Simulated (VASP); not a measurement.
**Li3Ag2Ge3: electric field gradients with r2SCAN**

Li3Ag2Ge3:

```
Li Ag Ge
1.0
     6.43866    0.00000    0.00000
     0.00000    6.43866    0.00000
     0.00000    0.00000    6.43866
Li Ag Ge
6 4 6
Direct
  0.00000 0.00000 0.00000
  0.50000 0.50000 0.50000
  0.75000 0.25000 0.25000
  0.25000 0.25000 0.75000
  0.25000 0.75000 0.25000
  0.75000 0.75000 0.75000
  0.75000 0.25000 0.75000
  0.25000 0.25000 0.25000
  0.75000 0.75000 0.25000
  0.25000 0.75000 0.75000
  0.00000 0.50000 0.50000
  0.00000 0.50000 0.00000
  0.00000 0.00000 0.50000
  0.50000 0.50000 0.00000
  0.50000 0.00000 0.00000
  0.50000 0.00000 0.50000
```

| Property | Result |
| --- | --- |
| Program | VASP 6.6.1 |
| Task | electric field gradients |
| Functional | r2SCAN |
| Potentials or basis | VASP PAW PBE potentials, release 64 (Li_sv, Ag, Ge_d) |
| Cutoff | 520 eV |
| k mesh | 5 × 5 × 5 |
| Occupations | fermi-dirac, width 0.05 eV |
| Spin | no spin polarisation |
| Dipole correction | no |
| Further INCAR settings | LREAL = Auto; ALGO = Normal; EDIFF = 1e-08; NBANDS = 87 |

- Band gap on the k mesh: zero (bands 73 and 74 overlap by 1.27 eV)
- Largest electric field gradient by atom: Li +0.0, +0.5 (each value once); Ag +43.3; Ge -92.5 V/Å²

Levels at points of the mesh, in eV from the Fermi level:
```csv
k point,band 71,band 72,band 73,band 74,band 75,band 76
"(0.00, 0.00, 0.00)",-2.64,0.71,0.84,0.84,0.84,1.67
```

Electric field gradients, principal values (V/Å²):
```csv
atom,least,middle,greatest (by size)
1 Li,0.000,0.000,0.000
2 Li,0.000,0.000,0.000
3 Li,-0.251,-0.251,0.502
4 Li,-0.251,-0.251,0.502
5 Li,-0.251,-0.251,0.502
6 Li,-0.251,-0.251,0.502
7 Ag,-21.661,-21.661,43.322
8 Ag,-21.661,-21.661,43.322
9 Ag,-21.661,-21.661,43.322
10 Ag,-21.661,-21.661,43.322
11 Ge,46.228,46.228,-92.456
12 Ge,46.228,46.228,-92.456
13 Ge,46.228,46.228,-92.456
14 Ge,46.228,46.228,-92.456
15 Ge,46.228,46.228,-92.456
16 Ge,46.228,46.228,-92.456
```

Wall time 12 min on 1 thread of AMD EPYC 9R45 96-Core Processor (Zen 5), with other jobs on the host, peak memory 0.4 GiB.

Caveat: without QUAD_EFG the Cq values of the log hold for a quadrupole moment of 1 mb, not for the nuclei.
